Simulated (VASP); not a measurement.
# CaSc2 (P6/mmm) in VASP: a series of runs

One crystal, CaSc2, is run at these levels: PBE; tasks: single point.

All numbers are computed with VASP 6.6.1; they aren't measurements. Logs are shortened: lines on timing, memory, paths and dates and some standing lists are left out, and cuts for length are marked.

## 1. The cell of the first run

Symmetry: P6/mmm, No. 191, hexagonal system. The conventional cell has a = 4.717 Å, b = 4.717 Å, c = 4.915 Å, α = 90.00°, β = 90.00°, γ = 120.00°. Ca (site symmetry 6/mmm) has 12 Sc at 3.67 Å as nearest neighbours. Sc (site symmetry -6m2) has 3 Sc at 2.72 Å as nearest neighbours.

The cell comes from a database or a generator and needn't be the stable form of this composition.

## 2. Single point, PBE (Ga replaced by Sc, lengths x 1.137, strained and moved within the space group)

INCAR

```
SYSTEM = CaSc2
PREC = Accurate
ENCUT = 520
EDIFF = 1E-6
ISMEAR = 0
SIGMA = 0.1
LREAL = .False.
LASPH = .True.
NELM = 100
ALGO = Normal
ISIF = 2
LWAVE = .False.
LCHARG = .False.
GGA = PE
NBANDS = 23
```

KPOINTS

```
Automatic mesh
0
Gamma
  6 6 4
  0 0 0
```

POSCAR

```
CaSc2
1.0
    4.7172762276      0.0000000000      0.0000000000
   -2.3586381137      4.0852810498      0.0000000000
    0.0000000000      0.0000000000      4.9148664710
Ca Sc
1 2
Direct
    0.0000000000      0.0000000000      0.0000000000
    0.3333333300      0.6666666700      0.5000000000
    0.6666666700      0.3333333300      0.5000000000
```

Potentials or basis: VASP PAW PBE potentials, release 64 (Ca_sv, Sc_sv).

Started as:

```sh
$ cat potpaw_PBE.64/Ca_sv/POTCAR potpaw_PBE.64/Sc_sv/POTCAR > POTCAR
$ mpirun -np 1 vasp_std > vasp.out
```

OUTCAR:

```text
SYSTEM = CaSc2
   PREC = Accurate
   ENCUT = 520
   EDIFF = 1E-6
   ISMEAR = 0
   LREAL = .False.
   LASPH = .True.
   NELM = 100
   ISIF = 2
   GGA = PE

 ion  position               nearest neighbor table
   1  0.000  0.000  0.000-
   2  0.333  0.667  0.500-   3 2.72   3 2.72   3 2.72
   3  0.667  0.333  0.500-   2 2.72   2 2.72   2 2.72

  LATTYP: Found a hexagonal cell.
 ALAT       =     4.7172762276
 C/A-ratio  =     1.0418865112

  Lattice vectors:

 A1 = (   4.7172762276,   0.0000000000,   0.0000000000)
 A2 = (  -2.3586381137,   4.0852810498,   0.0000000000)
 A3 = (   0.0000000000,   0.0000000000,   4.9148664710)

Analysis of symmetry for initial positions (statically):
=====================================================================
 Subroutine PRICEL returns:
 Original cell was already a primitive cell.

 Routine SETGRP: Setting up the symmetry group for a
 hexagonal supercell.

 Subroutine GETGRP returns: Found 24 space group operations
 (whereof 24 operations were pure point group operations)
 out of a pool of 24 trial point group operations.

The static configuration has the point symmetry D_6h.

Analysis of symmetry for dynamics (positions and initial velocities):
=====================================================================
 Subroutine PRICEL returns:
 Original cell was already a primitive cell.

 Routine SETGRP: Setting up the symmetry group for a
 hexagonal supercell.

 Subroutine GETGRP returns: Found 24 space group operations
 (whereof 24 operations were pure point group operations)
 out of a pool of 24 trial point group operations.

The dynamic configuration has the point symmetry D_6h.

 Subroutine INISYM returns: Found 24 space group operations
 (whereof 24 operations are pure point group operations),
 and found     1 'primitive' translations

----------------------------------------------------------------------------------------

                                     Primitive cell

  volume of cell :      94.7164

  direct lattice vectors                    reciprocal lattice vectors
     4.717276228  0.000000000  0.000000000     0.211986738  0.122390600  0.000000000
    -2.358638114  4.085281050  0.000000000     0.000000000  0.244781201  0.000000000
     0.000000000  0.000000000  4.914866471     0.000000000  0.000000000  0.203464327

  length of vectors
     4.717276228  4.717276228  4.914866471     0.244781201  0.244781201  0.203464327

  position of ions in fractional coordinates (direct lattice)
     0.000000000  0.000000000  0.000000000
     0.333333330  0.666666670  0.500000000
     0.666666670  0.333333330  0.500000000

  ion indices of the primitive-cell ions
   primitive index   ion index
                 1           1
                 2           2
                 3           3

----------------------------------------------------------------------------------------

 KPOINTS: Automatic mesh

Automatic generation of k-mesh.
 Grid dimensions read from file:
 generate k-points for:    6    6    4

 Generating k-lattice:

  Cartesian coordinates                     Fractional coordinates (reciprocal lattice)
     0.035331123  0.020398433  0.000000000     0.166666667  0.000000000  0.000000000
     0.000000000  0.040796867  0.000000000     0.000000000  0.166666667  0.000000000
     0.000000000  0.000000000  0.050866082     0.000000000  0.000000000  0.250000000

  Length of vectors
     0.040796867  0.040796867  0.050866082

  Shift w.r.t. Gamma in fractional coordinates (k-lattice)
     0.000000000  0.000000000  0.000000000

 Subroutine IBZKPT returns following result:
 ===========================================

 Found     21 irreducible k-points:

 Following reciprocal coordinates:
            Coordinates               Weight
  0.000000  0.000000  0.000000      1.000000
  0.166667 -0.000000  0.000000      6.000000
  0.333333 -0.000000  0.000000      6.000000
  0.500000 -0.000000  0.000000      3.000000
  0.166667  0.166667  0.000000      6.000000
  0.333333  0.166667  0.000000     12.000000
[... 13 lines left out ...]
  0.333333  0.166667  0.500000     12.000000
  0.333333  0.333333  0.500000      2.000000
   k-points           NKPTS =     21   k-points in BZ     NKDIM =     21   number of bands    NBANDS=     23
   number of dos      NEDOS =    301   number of ions     NIONS =      3
   total plane-waves  NPLWV =  51840
   dimension x,y,z NGX =    36 NGY =   36 NGZ =   40
   dimension x,y,z NGXF=    72 NGYF=   72 NGZF=   80
   ions per type =               1   2
   NGX,Y,Z   is equivalent  to a cutoff of  12.69, 12.69, 13.53 a.u.
   NGXF,Y,Z  is equivalent  to a cutoff of  25.37, 25.37, 27.06 a.u.
 SYSTEM =  CaSc2
   PREC   = accura    normal or accurate (medium, high low for compatibility)
   ISTART =      0    job   : 0-new  1-cont  2-samecut
   ICHARG =      2    charge: 1-file 2-atom 10-const
   ISPIN  =      1    spin polarized calculation?
   LNONCOLLINEAR =      F non collinear calculations
   LSORBIT =      F    spin-orbit coupling
   LASPH  =      T    aspherical Exc in radial PAW
   ENCUT  =  520.0 eV  38.22 Ry    6.18 a.u.   8.77  8.77  9.14*2*pi/ulx,y,z
   NELM   =    100;   NELMIN=  2; NELMDL= -5     # of ELM steps
   EDIFF  = 0.1E-05   stopping-criterion for ELM
   LREAL  =      F    real-space projection
   EDIFFG = 0.1E-04   stopping-criterion for IOM
   NSW    =      0    number of steps for IOM
   IBRION =     -1    ionic relax: 0-MD 1-quasi-New 2-CG
   NFREE  =      0    steps in history (QN), initial steepest desc. (CG)
   ISIF   =      2    stress and relaxation
   ISYM   =      2    0-nonsym 1-usesym 2-fastsym
   POTIM  = 0.5000    time-step for ionic-motion
   TEBEG  =    0.0;   TEEND  =   0.0 temperature during run
   PSTRESS=    0.0 pullay stress
   NELECT =      32.0000    total number of electrons
   NUPDOWN=      -1.0000    fix difference up-down
   EMIN   =  10.00;   EMAX   =-10.00  energy-range for DOS
   EFERMI =   0.00;   METHOD = LEGACY
   ISMEAR =     0;   SIGMA  =   0.10  broadening in eV -4-tet -1-fermi 0-gaus
   EFERMI_NEDOS =   21; number of points for ismear=-14 and -15
   IALGO  =     38    algorithm
   IMIX   =      4    mixing-type and parameters
     AMIX     =   0.40;   BMIX     =  1.00
     AMIX_MAG =   1.60;   BMIX_MAG =  1.00
  volume/ion in A,a.u.               =      31.57       213.06
  Fermi-wavevector in a.u.,A,eV,Ry     =   1.140206  2.154676 17.688510  1.300069
  Thomas-Fermi vector in A             =   2.276908
   LORBIT       =      0    0 simple, 1 ext, 2 COOP (PROOUT), +10 PAW based schemes
   GGA     = PE    functional components
   LHFCALC =     F    Hartree Fock is set to
   AEXX    =    0.0000 exact exchange contribution
   IVDW    =     0    specifies the selected vdW correction
   LEPSILON=     F    determine dielectric tensor
   LRPA    =     F    only Hartree local field effects (RPA)
 non-spin polarized calculation
 Gauss-broadening in eV      SIGMA  =   0.10
  energy-cutoff  :      520.00
  volume of cell :       94.72
 maximum number of plane-waves:      2574
 NGX is ok and might be reduce to    36
   NGX = 17   NGY = 17   NGZ = 19

 number of electron      32.0000002 magnetization

 Free energy of the ion-electron system (eV)
  ---------------------------------------------------
  ext. energy  EPLUGINS =         0.00000000
  ---------------------------------------------------
  free energy    TOTEN  =       -11.85673498 eV

  energy without entropy =      -11.80349777  energy(sigma->0) =      -11.83011637

 E-fermi :   2.4895     XC(G=0):  -8.7296

 val. band max:        2.4710635726   @ k =   0.5000  -0.0000   0.0000
 cond. band min:       2.4947196329   @ k =   0.3333   0.1667   0.2500
 fundamental gap:      0.0236560603
 Fermi energy:         2.4895391957

 k-point     1 :       0.0000    0.0000    0.0000
  band No.  band energies     occupation
      1     -47.1764      2.00000
      2     -46.9455      2.00000
      3     -38.6315      2.00000
      4     -26.1137      2.00000
      5     -26.1137      2.00000
      6     -25.7854      2.00000
[... 15 lines left out ...]
     22       4.5003      0.00000
     23       4.5003      0.00000

 k-point     2 :       0.1667   -0.0000    0.0000
  band No.  band energies     occupation
      1     -47.1630      2.00000
      2     -46.9594      2.00000
      3     -38.6313      2.00000
      4     -26.1298      2.00000
      5     -26.0826      2.00000
      6     -25.7740      2.00000
[... 15 lines left out ...]
     22       4.3085      0.00000
     23       4.8701      0.00000

 k-point     3 :       0.3333   -0.0000    0.0000
  band No.  band energies     occupation
      1     -47.1283      2.00000
      2     -46.9950      2.00000
      3     -38.6311      2.00000
      4     -26.1598      2.00000
      5     -26.0073      2.00000
      6     -25.7448      2.00000
[... 15 lines left out ...]
     22       4.4121      0.00000
     23       5.6012      0.00000

 k-point     4 :       0.5000   -0.0000    0.0000
  band No.  band energies     occupation
      1     -47.1003      2.00000
      2     -47.0234      2.00000
      3     -38.6309      2.00000
      4     -26.1739      2.00000
      5     -25.9576      2.00000
      6     -25.7214      2.00000
[... 15 lines left out ...]
     22       4.9610      0.00000
     23       5.5490      0.00000

 k-point     5 :       0.1667    0.1667    0.0000
  band No.  band energies     occupation
      1     -47.1385      2.00000
      2     -46.9845      2.00000
      3     -38.6311      2.00000
      4     -26.1585      2.00000
      5     -26.0192      2.00000
      6     -25.7534      2.00000
[... 356 lines left out ...]
 k-point    19 :       0.1667    0.1667    0.5000
  band No.  band energies     occupation
      1     -47.1384      2.00000
      2     -46.9845      2.00000
      3     -38.6310      2.00000
      4     -26.1583      2.00000
      5     -26.0189      2.00000
      6     -25.7554      2.00000
[... 15 lines left out ...]
     22       4.8252      0.00000
     23       5.0786      0.00000

 k-point    20 :       0.3333    0.1667    0.5000
  band No.  band energies     occupation
      1     -47.1003      2.00000
      2     -47.0233      2.00000
      3     -38.6307      2.00000
      4     -26.1874      2.00000
      5     -25.9232      2.00000
      6     -25.7237      2.00000
[... 15 lines left out ...]
     22       4.7977      0.00000
     23       4.9098      0.00000

 k-point    21 :       0.3333    0.3333    0.5000
  band No.  band energies     occupation
      1     -47.0619      2.00000
      2     -47.0619      2.00000
      3     -38.6307      2.00000
      4     -26.2059      2.00000
      5     -25.7832      2.00000
      6     -25.7832      2.00000
[... 15 lines left out ...]
     22       4.9116      0.00000
     23       4.9251      0.00000

------------------------ aborting loop because EDIFF is reached ----------------------------------------

  FORCE on cell =-STRESS in cart. coord.  units (eV):
  Direction    XX          YY          ZZ          XY          YZ          ZX
  --------------------------------------------------------------------------------------
  -------------------------------------------------------------------------------------
  Total        3.1861513      3.1861513     -2.9778073      0.0000000      0.0000000      0.0000000
  in kB       53.8954374     53.8954374    -50.3711888      0.0000000      0.0000000      0.0000000
  external PRESSURE =      19.1398953 kB  Pullay stress =       0.0000000 kB

 VOLUME and BASIS-vectors are now :
 -----------------------------------------------------------------------------
  energy-cutoff  :      520.00
  volume of cell :       94.72
      direct lattice vectors                 reciprocal lattice vectors
     4.717276228  0.000000000  0.000000000     0.211986738  0.122390600  0.000000000
    -2.358638114  4.085281050  0.000000000     0.000000000  0.244781201  0.000000000
     0.000000000  0.000000000  4.914866471     0.000000000  0.000000000  0.203464327

 POSITION                                       TOTAL-FORCE (eV/Angst)
 -----------------------------------------------------------------------------------
      0.00000      0.00000      0.00000        -0.000000      0.000000      0.000000
     -0.00000      2.72352      2.45743        -0.000000      0.000000      0.000000
      2.35864      1.36176      2.45743         0.000000     -0.000000     -0.000000
 -----------------------------------------------------------------------------------
    total drift:                               -0.000000      0.000000      0.000000

  FREE ENERGIE OF THE ION-ELECTRON SYSTEM (eV)
  ---------------------------------------------------
  free  energy   TOTEN  =       -11.8567349771 eV

  energy  without entropy=      -11.8034977672  energy(sigma->0) =      -11.83011637
```

Run time: 21 s. Hardware: 1 thread of Intel Xeon 6975P-C (Granite Rapids), shared host; peak memory 0.23 GiB.

What came out:

```
Free energy            : -11.8567 eV
Pressure               : 1.9 GPa
Band gap on the k mesh : none (metal or under the smearing width)
```

## 3. Single point, PBE (Ga replaced by Sc, lengths x 1.137, strained and moved within the space group)

INCAR

```
SYSTEM = CaSc2
  PREC = Accurate
  ENCUT = 520
  EDIFF = 1E-7
  ISMEAR = 0
  SIGMA = 0.1
  LREAL = .False.
  LASPH = .True.
  NELM = 100
  ALGO = Normal
  ISIF = 2
  LWAVE = .False.
  LCHARG = .True.
  GGA = PE
  LELF = .True.
  LVHAR = .True.
  NBANDS = 23
```

KPOINTS

```
regular mesh
0
Gamma
  12 12 8
  0 0 0
```

POSCAR is that of step 2.

Potentials or basis: VASP PAW PBE potentials, release 64 (Ca_sv, Sc_sv).

Started as:

```sh
$ cat potpaw_PBE.64/Ca_sv/POTCAR potpaw_PBE.64/Sc_sv/POTCAR > POTCAR
$ mpirun -np 1 vasp_std > vasp.out
```

OUTCAR:

```text
SYSTEM = CaSc2
   PREC = Accurate
   ENCUT = 520
   EDIFF = 1E-7
   ISMEAR = 0
   LREAL = .False.
   LASPH = .True.
   NELM = 100
   ISIF = 2
   GGA = PE

 ion  position               nearest neighbor table
   1  0.000  0.000  0.000-
   2  0.333  0.667  0.500-   3 2.72   3 2.72   3 2.72
   3  0.667  0.333  0.500-   2 2.72   2 2.72   2 2.72

  LATTYP: Found a hexagonal cell.
 ALAT       =     4.7172762276
 C/A-ratio  =     1.0418865112

  Lattice vectors:

 A1 = (   4.7172762276,   0.0000000000,   0.0000000000)
 A2 = (  -2.3586381137,   4.0852810498,   0.0000000000)
 A3 = (   0.0000000000,   0.0000000000,   4.9148664710)

Analysis of symmetry for initial positions (statically):
=====================================================================
 Subroutine PRICEL returns:
 Original cell was already a primitive cell.

 Routine SETGRP: Setting up the symmetry group for a
 hexagonal supercell.

 Subroutine GETGRP returns: Found 24 space group operations
 (whereof 24 operations were pure point group operations)
[... 159 lines left out ...]
 Free energy of the ion-electron system (eV)
  ---------------------------------------------------
  ext. energy  EPLUGINS =         0.00000000
  ---------------------------------------------------
  free energy    TOTEN  =       -11.86933185 eV

  energy without entropy =      -11.82452668  energy(sigma->0) =      -11.84692927

 E-fermi :   2.4830     XC(G=0):  -8.7306

 val. band max:        2.4803294118   @ k =   0.1667   0.0833   0.3750
 cond. band min:       2.4852520562   @ k =   0.2500   0.2500   0.2500
 fundamental gap:      0.0049226444
 Fermi energy:         2.4830468655

 k-point     1 :       0.0000    0.0000    0.0000
  band No.  band energies     occupation
      1     -47.1826      2.00000
      2     -46.9517      2.00000
      3     -38.6416      2.00000
      4     -26.1208      2.00000
      5     -26.1208      2.00000
      6     -25.7876      2.00000
[... 613 lines left out ...]
     22       4.3383      0.00000
     23       5.3564      0.00000

 [... further k-points ...]
[... 5 lines left out ...]
  --------------------------------------------------------------------------------------
  -------------------------------------------------------------------------------------
  Total        3.2189427      3.2189427     -2.8520463      0.0000000     -0.0000000      0.0000000
  in kB       54.4501217     54.4501217    -48.2438748      0.0000000     -0.0000000      0.0000000
  external PRESSURE =      20.2187895 kB  Pullay stress =       0.0000000 kB

 VOLUME and BASIS-vectors are now :
 -----------------------------------------------------------------------------
  energy-cutoff  :      520.00
  volume of cell :       94.72
      direct lattice vectors                 reciprocal lattice vectors
     4.717276228  0.000000000  0.000000000     0.211986738  0.122390600  0.000000000
    -2.358638114  4.085281050  0.000000000     0.000000000  0.244781201  0.000000000
     0.000000000  0.000000000  4.914866471     0.000000000  0.000000000  0.203464327

 POSITION                                       TOTAL-FORCE (eV/Angst)
 -----------------------------------------------------------------------------------
      0.00000      0.00000      0.00000        -0.000000      0.000000     -0.000000
     -0.00000      2.72352      2.45743         0.000000      0.000000     -0.000000
      2.35864      1.36176      2.45743        -0.000000      0.000000      0.000000
 -----------------------------------------------------------------------------------
    total drift:                               -0.000000      0.000000      0.000000

  FREE ENERGIE OF THE ION-ELECTRON SYSTEM (eV)
  ---------------------------------------------------
  free  energy   TOTEN  =       -11.8693318471 eV

  energy  without entropy=      -11.8245266840  energy(sigma->0) =      -11.84692927
```

It took 84 s on 1 thread of Intel Xeon 6975P-C (Granite Rapids), shared host; peak memory 0.35 GiB.

What came out:

- Free energy: -11.8693 eV
- Pressure: 2.0 GPa
- Band gap on the k mesh: none (metal or under the smearing width)

Stress tensor (GPa, compression positive):
```
 5.45  0.00  0.00
 0.00  5.45  0.00
 0.00  0.00 -4.82
```
